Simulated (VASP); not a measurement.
# LaTe (Pm-3m) in VASP: notebook, part 2 of 2

VASP 6.6.1. The steps go on from the part before.

## Step 3: Single point, PBEsol+D3(BJ)

This run uses another cell than the first one, of 27.70 Å³/atom.

Contents of INCAR:

```
PREC     = Accurate       # precision mode
ENCUT    = 500            # plane-wave cutoff, eV
EDIFF    = 1E-6           # SCF threshold, eV
ISMEAR   = -1             # smearing method
SIGMA    = 0.1            # smearing width, eV
LREAL    = False          # projectors in reciprocal space
LASPH    = True           # aspherical terms in the spheres
NELM     = 200            # most SCF steps
ALGO     = Normal         # electronic algorithm
ISIF     = 2              # what is computed and relaxed
LWAVE    = False          # write WAVECAR
LCHARG   = True           # write CHGCAR
GGA      = PS             # functional
IVDW     = 12             # dispersion correction
LELF     = True           # ELF
LVHAR    = True         
NBANDS   = 16             # bands
GGA_COMPAT= False        
LMAXMIX  = 6              # l up to which the mixer works
```

Contents of KPOINTS:

```
Automatic mesh
0
Gamma
  6 6 6
```

Contents of POSCAR:

```
LaTe
1.0
    3.8123359707      0.0000000000      0.0000000000
    0.0000000000      3.8123359707      0.0000000000
    0.0000000000      0.0000000000      3.8123359707
La Te
1 1
Direct
    0.0000000000      0.0000000000      0.0000000000
    0.5000000000      0.5000000000      0.5000000000
```

Potentials or basis: VASP PAW PBE potentials, release 64 (La, Te).

The run is started by

```bash
$ cat potpaw_PBE.64/La/POTCAR potpaw_PBE.64/Te/POTCAR > POTCAR
$ mpirun -np 1 vasp_std > vasp.out
```

OUTCAR:

```text
PREC = Accurate
   ENCUT = 500
   EDIFF = 1E-6
   ISMEAR = -1
   LREAL = False
   LASPH = True
   NELM = 200
   ISIF = 2
   GGA = PS
   IVDW = 12
 IVDW          = 12

 ion  position               nearest neighbor table
   1  0.000  0.000  0.000-   2 3.30   2 3.30   2 3.30   2 3.30   2 3.30   2 3.30   2 3.30   2 3.30

   2  0.500  0.500  0.500-   1 3.30   1 3.30   1 3.30   1 3.30   1 3.30   1 3.30   1 3.30   1 3.30

  LATTYP: Found a simple cubic cell.
 ALAT       =     3.8123359707

  Lattice vectors:

 A1 = (   3.8123359707,   0.0000000000,   0.0000000000)
 A2 = (   0.0000000000,   3.8123359707,   0.0000000000)
 A3 = (   0.0000000000,   0.0000000000,   3.8123359707)

Analysis of symmetry for initial positions (statically):
=====================================================================
 Subroutine PRICEL returns:
 Original cell was already a primitive cell.

 Routine SETGRP: Setting up the symmetry group for a
 simple cubic supercell.

 Subroutine GETGRP returns: Found 48 space group operations
 (whereof 48 operations were pure point group operations)
[... 156 lines left out ...]

  energy without entropy =      -11.81955022  energy(sigma->0) =      -11.84883491

 E-fermi :  10.0686     XC(G=0): -10.5903

 val. band max:       10.0216818743   @ k =   0.3333   0.3333   0.0000
 cond. band min:      10.1891896950   @ k =   0.3333   0.1667   0.1667
 fundamental gap:      0.1675078207
 Fermi energy:        10.0685655091

 k-point     1 :       0.0000    0.0000    0.0000
  band No.  band energies     occupation
      1     -22.8726      2.00000
      2      -6.3657      2.00000
      3      -6.3657      2.00000
      4      -6.3657      2.00000
      5      -2.4739      2.00000
      6       8.5980      2.00000
[... 357 lines left out ...]
      3      -6.8523      2.00000
      4      -6.8523      2.00000
      5      -0.6136      2.00000
      6       4.7341      2.00000
[... 8 lines left out ...]
     15      12.2327      0.00000
     16      14.6982      0.00000

------------------------ aborting loop because EDIFF is reached ----------------------------------------

 Edisp (eV)   -1.18043

 E8    (eV) :    -0.8673

  FORCE on cell =-STRESS in cart. coord.  units (eV):
  Direction    XX          YY          ZZ          XY          YZ          ZX
  --------------------------------------------------------------------------------------
  -------------------------------------------------------------------------------------
  Total      -0.00737    -0.00737    -0.00737     0.00000     0.00000    -0.00000
  in kB      -0.21325    -0.21325    -0.21325     0.00000     0.00000    -0.00000
  external pressure =       -0.21 kB  Pullay stress =        0.00 kB

 VOLUME and BASIS-vectors are now :
 -----------------------------------------------------------------------------
  energy-cutoff  :      500.00
  volume of cell :       55.41
      direct lattice vectors                 reciprocal lattice vectors
     3.812335971  0.000000000  0.000000000     0.262306367  0.000000000  0.000000000
     0.000000000  3.812335971  0.000000000     0.000000000  0.262306367  0.000000000
     0.000000000  0.000000000  3.812335971     0.000000000  0.000000000  0.262306367

 POSITION                                       TOTAL-FORCE (eV/Angst)
 -----------------------------------------------------------------------------------
      0.00000      0.00000      0.00000         0.000000      0.000000      0.000000
      1.90617      1.90617      1.90617         0.000000      0.000000      0.000000
 -----------------------------------------------------------------------------------
    total drift:                               -0.000000      0.000000      0.000000

  FREE ENERGIE OF THE ION-ELECTRON SYSTEM (eV)
  ---------------------------------------------------
  free  energy   TOTEN  =       -13.0585513227 eV

  energy  without entropy=      -12.9999819359  energy(sigma->0) =      -13.02926663
```

OSZICAR:

```text
N       E                     dE             d eps       ncg     rms          rms(c)
DAV:   1     0.125740123314E+03    0.12574E+03   -0.57833E+03   648   0.124E+03
DAV:   2     0.154085011450E+01   -0.12420E+03   -0.11273E+03   800   0.196E+02
DAV:   3    -0.109176899842E+02   -0.12459E+02   -0.12027E+02   856   0.906E+01
DAV:   4    -0.118948119777E+02   -0.97712E+00   -0.96295E+00  1112   0.199E+01
DAV:   5    -0.119237602864E+02   -0.28948E-01   -0.28941E-01   848   0.318E+00    0.444E+00
DAV:   6    -0.118883433305E+02    0.35417E-01   -0.72004E-02  1112   0.249E+00    0.263E+00
DAV:   7    -0.118762171429E+02    0.12126E-01   -0.18906E-02   856   0.110E+00    0.487E-01
DAV:   8    -0.118769682887E+02   -0.75115E-03   -0.62003E-03  1104   0.560E-01    0.166E-01
DAV:   9    -0.118779728054E+02   -0.10045E-02   -0.47547E-03   896   0.469E-01    0.511E-02
DAV:  10    -0.118780347543E+02   -0.61949E-04   -0.10882E-03  1248   0.248E-01    0.429E-02
DAV:  11    -0.118780256311E+02    0.91232E-05   -0.27326E-05   696   0.327E-02    0.466E-02
DAV:  12    -0.118780935803E+02   -0.67949E-04   -0.14073E-04   880   0.703E-02    0.313E-02
DAV:  13    -0.118781189291E+02   -0.25349E-04   -0.17930E-04   952   0.763E-02    0.123E-02
DAV:  14    -0.118781196028E+02   -0.67367E-06   -0.74364E-06   784   0.156E-02
   1 F= -.13058551E+02 E0= -.13029267E+02  d E =-.585694E-01
```

stdout:

```text
POSCAR found type information on POSCAR LaTe
 POSCAR found :  2 types and       2 ions
 scaLAPACK will be used
 -----------------------------------------------------------------------------
|                                                                             |
|                                                                             |
|     You enforced a specific xc type in the INCAR file but a different       |
|     I HOPE YOU KNOW WHAT YOU ARE DOING!                                     |
|                                                                             |
 -----------------------------------------------------------------------------

 LDA part: xc-table for (Slater+PW92), standard interpolation
 POSCAR, INCAR and KPOINTS ok, starting setup
 FFT: planning ... GRIDC
 FFT: planning ... GRID_SOFT
 FFT: planning ... GRID
 WAVECAR not read
 entering main loop
```

Run time: 20 s. Hardware: 1 thread of Intel Xeon 8481C, shared host; peak memory 0.18 GiB.

Results:

| Item | Value |
| --- | --- |
| Free energy | -13.0586 eV |
| Pressure | 0.0 GPa |
| Band gap on the k mesh | zero (an odd number of electrons rules out a gap without spin polarisation) |
| Dispersion energy per atom | -0.590 eV |

Caveat: the PAW data sets were made with another functional, which shifts forces and pressure a little; spin-orbit coupling is left out, which moves the levels of the heavy elements; an odd number of electrons without spin polarisation forces a metal; a magnetic or distorted state may lie lower.

## Step 4: Relaxation of cell and atoms, LDA

This run uses another cell than the first one, of 30.49 Å³/atom.

Contents of INCAR:

```
ALGO = Normal
EDIFF = 1E-7
EDIFFG = -0.05
ENCUT = 500
GGA_COMPAT = F
IBRION = 2
ISIF = 3
ISMEAR = -1
LASPH = T
LCHARG = F
LMAXMIX = 6
LREAL = F
LWAVE = F
NELM = 200
NELMIN = 4
NSW = 80
PREC = Accurate
SIGMA = 0.1
```

Contents of KPOINTS:

```
k-points
0
Gamma
  6 6 6
```

Contents of POSCAR:

```
LaTe
1.0
    3.9360920000      0.0000000000      0.0000000000
    0.0000000000      3.9360920000      0.0000000000
    0.0000000000      0.0000000000      3.9360920000
La Te
1 1
Direct
    0.0000000000      0.0000000000      0.0000000000
    0.5000000000      0.5000000000      0.5000000000
```

Potentials or basis: VASP PAW LDA potentials, release 64 (La, Te).

The run is started by

```bash
$ cat potpaw_LDA.64/La/POTCAR potpaw_LDA.64/Te/POTCAR > POTCAR
$ mpirun -np 1 vasp_std > vasp.out
```

Run time: 54 s. Hardware: 1 thread of Intel Xeon 8481C, shared host; peak memory 0.17 GiB.

Results (log left out):

```
Free energy                           : -12.4612 eV
Relaxed volume                        : 28.45 Å³/atom
Relaxed cell                          : a = 3.846 Å, b = 3.846 Å, c = 3.846 Å, α = 90.00°, β = 90.00°, γ = 90.00°
Space group after relaxing (to 0.1 Å) : Pm-3m (No. 221)
Energy gained by relaxing             : 28.1 meV/atom
Ionic steps                           : 3
Pressure after relaxing               : 0.0 GPa
Band gap on the k mesh                : zero (an odd number of electrons rules out a gap without spin polarisation)
```

The path:
```tsv
step	energy change (eV)	largest force (eV/Å)	pressure (GPa)	volume (Å³)
1	0.0000	0.0000	-4.14	60.98
2	-0.0283	0.0000	3.58	54.29
3	-0.0562	0.0000	-0.02	56.91
```

Final structure:
```yaml
crystal:
  lattice:
    - [3.84641, 0.00000, 0.00000]
    - [0.00000, 3.84641, 0.00000]
    - [0.00000, 0.00000, 3.84641]
  atoms:
    - { symbol: La, position: [0.00000, 0.00000, 0.00000] }
    - { symbol: Te, position: [0.50000, 0.50000, 0.50000] }
```

Levels at points of the mesh, in eV from the Fermi level:
```
           k point  band 6  band 7  band 8  band 9  band 10  band 11  band 12
(0.00, 0.00, 0.00)   -1.43   -1.43   -1.43   -1.38    -1.38     1.47     1.47
(0.50, 0.00, 0.00)   -5.60   -2.32   -2.32   -0.47     0.91     1.38     1.48
(0.50, 0.50, 0.00)   -3.63   -3.63   -1.12   -0.83     1.32     1.34     1.42
(0.50, 0.50, 0.50)   -5.20   -5.20   -5.20    1.51     1.51     1.51     1.76
```

Caveat: spin-orbit coupling is left out, which moves the levels of the heavy elements; an odd number of electrons without spin polarisation forces a metal; a magnetic or distorted state may lie lower.

## Step 5: Relaxation of cell and atoms, PBEsol

This run uses another cell than the first one, of 30.49 Å³/atom.

Contents of INCAR:

```
PREC = Accurate ; ENCUT = 500
EDIFF = 1E-7 ; ISMEAR = -1
SIGMA = 0.1 ; LREAL = False
LASPH = True ; NELM = 200
ALGO = Normal ; ISIF = 3
LWAVE = False ; LCHARG = False
GGA = PS ; IBRION = 2
NSW = 80 ; EDIFFG = -0.05
GGA_COMPAT = False ; NELMIN = 4
LMAXMIX = 6
```

Contents of KPOINTS:

```
Automatic mesh
0
Gamma
  6 6 6
```

POSCAR is that of step 4.

Potentials or basis: VASP PAW PBE potentials, release 64 (La, Te).

The run is started by

```bash
$ cat potpaw_PBE.64/La/POTCAR potpaw_PBE.64/Te/POTCAR > POTCAR
$ mpirun -np 1 vasp_std > vasp.out
```

Wall time 95 s (1 thread of Intel Xeon (Emerald Rapids), shared host); peak memory 0.19 GiB.

Results (log left out):

- Free energy: -11.9087 eV
- Relaxed volume: 29.12 Å³/atom
- Relaxed cell: a = 3.876 Å, b = 3.876 Å, c = 3.876 Å, α = 90.00°, β = 90.00°, γ = 90.00°
- Space group after relaxing (to 0.1 Å): Pm-3m (No. 221)
- Energy gained by relaxing: 12.1 meV/atom
- Ionic steps: 3
- Pressure after relaxing: 0.0 GPa
- Band gap on the k mesh: zero (an odd number of electrons rules out a gap without spin polarisation)

The path:
| step | energy change (eV) | largest force (eV/Å) | pressure (GPa) | volume (Å³) |
| --- | --- | --- | --- | --- |
| 1 | 0.0000 | 0.0000 | -2.71 | 60.98 |
| 2 | -0.0138 | 0.0000 | 2.04 | 56.54 |
| 3 | -0.0243 | 0.0000 | 0.00 | 58.23 |

Final structure:
```cif
data_structure
_symmetry_space_group_name_H-M 'P 1'
_symmetry_Int_Tables_number 1
_cell_length_a 3.8761
_cell_length_b 3.8761
_cell_length_c 3.8761
_cell_angle_alpha 90.000
_cell_angle_beta 90.000
_cell_angle_gamma 90.000
_cell_volume 58.23
loop_
_atom_site_label
_atom_site_type_symbol
_atom_site_fract_x
_atom_site_fract_y
_atom_site_fract_z
_atom_site_occupancy
La1 La 0.00000 0.00000 0.00000 1
Te1 Te 0.50000 0.50000 0.50000 1
```

Levels at points of the mesh, in eV from the Fermi level:
| k point | band 5 | band 6 | band 7 | band 8 | band 9 | band 10 | band 11 | band 12 |
| --- | --- | --- | --- | --- | --- | --- | --- | --- |
| (0.00, 0.00, 0.00) | -12.38 | -1.44 | -1.44 | -1.44 | -1.35 | -1.35 | 1.63 | 1.63 |
| (0.50, 0.00, 0.00) | -11.07 | -5.55 | -2.29 | -2.29 | -0.45 | 1.04 | 1.54 | 1.64 |
| (0.50, 0.50, 0.00) | -11.44 | -3.64 | -3.64 | -1.09 | -0.84 | 1.31 | 1.31 | 1.58 |
| (0.50, 0.50, 0.50) | -10.67 | -5.11 | -5.11 | -5.11 | 1.66 | 1.66 | 1.66 | 1.93 |

Caveat: the PAW data sets were made with another functional, which shifts forces and pressure a little; spin-orbit coupling is left out, which moves the levels of the heavy elements; an odd number of electrons without spin polarisation forces a metal; a magnetic or distorted state may lie lower.

## Step 6: Summary

| task | level | potentials or basis | cell | gap on the mesh (eV) | pressure (GPa) | relaxed volume (Å³/atom) |
| --- | --- | --- | --- | --- | --- | --- |
| single point | PBEsol | VASP PAW PBE potentials, release 64 (La, Te) | a = 3.876 Å, 2 atoms | none | 0.0 | - |
| single point | PBEsol+D3(BJ) | VASP PAW PBE potentials, release 64 (La, Te) | a = 3.812 Å, 2 atoms | none | 0.0 | - |
| relaxation of cell and atoms | LDA | VASP PAW LDA potentials, release 64 (La, Te) | relaxed from a = 3.936 Å, 2 atoms | none | 0.0 | 28.45 |
| relaxation of cell and atoms | PBEsol | VASP PAW PBE potentials, release 64 (La, Te) | relaxed from a = 3.936 Å, 2 atoms | none | 0.0 | 29.12 |

Alike in all rows: no spin polarisation; k mesh 6 × 6 × 6; cutoff (eV) 500; smearing fermi-dirac 0.1 eV.

Caveats: spin-orbit coupling is left out, which moves the levels of the heavy elements; an odd number of electrons without spin polarisation forces a metal; a magnetic or distorted state may lie lower; the PAW data sets were made with another functional, which shifts forces and pressure a little (at least some runs).

Absolute energies hang on the potentials; compare differences alone.

The gap in the log of VASP goes by the Fermi energy; the results here count the filled bands.